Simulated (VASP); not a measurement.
Write the native input for VASP 6.6.1 that does the following.

- Task: relaxation of the atoms
- Functional: PBE
- Dispersion: D3
- Potentials or basis: VASP PAW PBE potentials, release 64 (I, Mn_pv)
- Cutoff: 520 eV
- k mesh: 5 × 5 × 1
- Occupations: fermi-dirac, width 0.05 eV
- Spin: collinear spin, ferromagnetic start
- Starting moments: [0.0, 0.0, 0.0, 0.0, 4.0, 4.0] μB
- Dipole correction: yes
- Atoms held fixed (from 0): [0, 4, 1]
- Further INCAR settings: ALGO = Normal; EDIFF = 1e-07; IBRION = 2; EDIFFG = -0.02; NSW = 40

The structure of MnI2 lies in POSCAR:

```
MnI2
1.0
    4.1600018707      0.0000000000      0.0000000000
   -2.0800009353      3.6026672998      0.0000000000
    0.0000000000      0.0000000000     25.2300000000
I Mn
4 2
Selective dynamics
Direct
    0.6666666667      0.3333333334      0.2972651605  F F F
    0.3333333333      0.6666666666      0.4324217202  F F F
    0.6666666667      0.3333333334      0.5675782798  T T T
    0.3333333333      0.6666666666      0.7027348395  T T T
    0.0000000000      0.0000000000      0.3648434403  F F F
    0.0000000000      0.0000000000      0.6351565597  T T T
```

The input as run:

INCAR

```
PREC = Accurate
ENCUT = 520
EDIFF = 1E-7
ISMEAR = -1
SIGMA = 0.05
LREAL = F
LASPH = T
NELM = 120
ALGO = Normal
ISIF = 2
LWAVE = F
LCHARG = F
ISPIN = 2
MAGMOM = 0 0 0 0 4 4
LORBIT = 11
LMAXMIX = 4
LDIPOL = T
IDIPOL = 3
DIPOL = 0.5 0.5 0.500
GGA = PE
IVDW = 11
IBRION = 2
NSW = 40
EDIFFG = -0.02
```

KPOINTS

```
regular mesh
0
Gamma
  5 5 1
```

Potentials or basis: VASP PAW PBE potentials, release 64 (I, Mn_pv).

Launch:

```sh
$ cat potpaw_PBE.64/I/POTCAR potpaw_PBE.64/Mn_pv/POTCAR > POTCAR
$ mpirun -np 1 vasp_std > vasp.out
```

It gave:

| Property | Result |
| --- | --- |
| Energy gained by relaxing | 3.2 meV/atom |
| Ionic steps | 5 |
| Band gap on the k mesh | 1.16 eV, indirect (least direct gap 1.33 eV) |
| Net moment | 10.00 μB per cell |
| Site moments | I +0.10; Mn +4.39, +4.38 μB |
| Valence electrons inside the program's atomic spheres | I 4.30, 4.32, 4.31; Mn 11.24, 11.26 |
| Dispersion energy per atom | -0.198 eV |

Caveat: spin-orbit coupling is left out, which moves the levels of the heavy elements.

Wall time 16 min on 1 thread of AMD EPYC 7R13 Processor (Zen 3), on a shared host, peak memory 0.64 GiB.
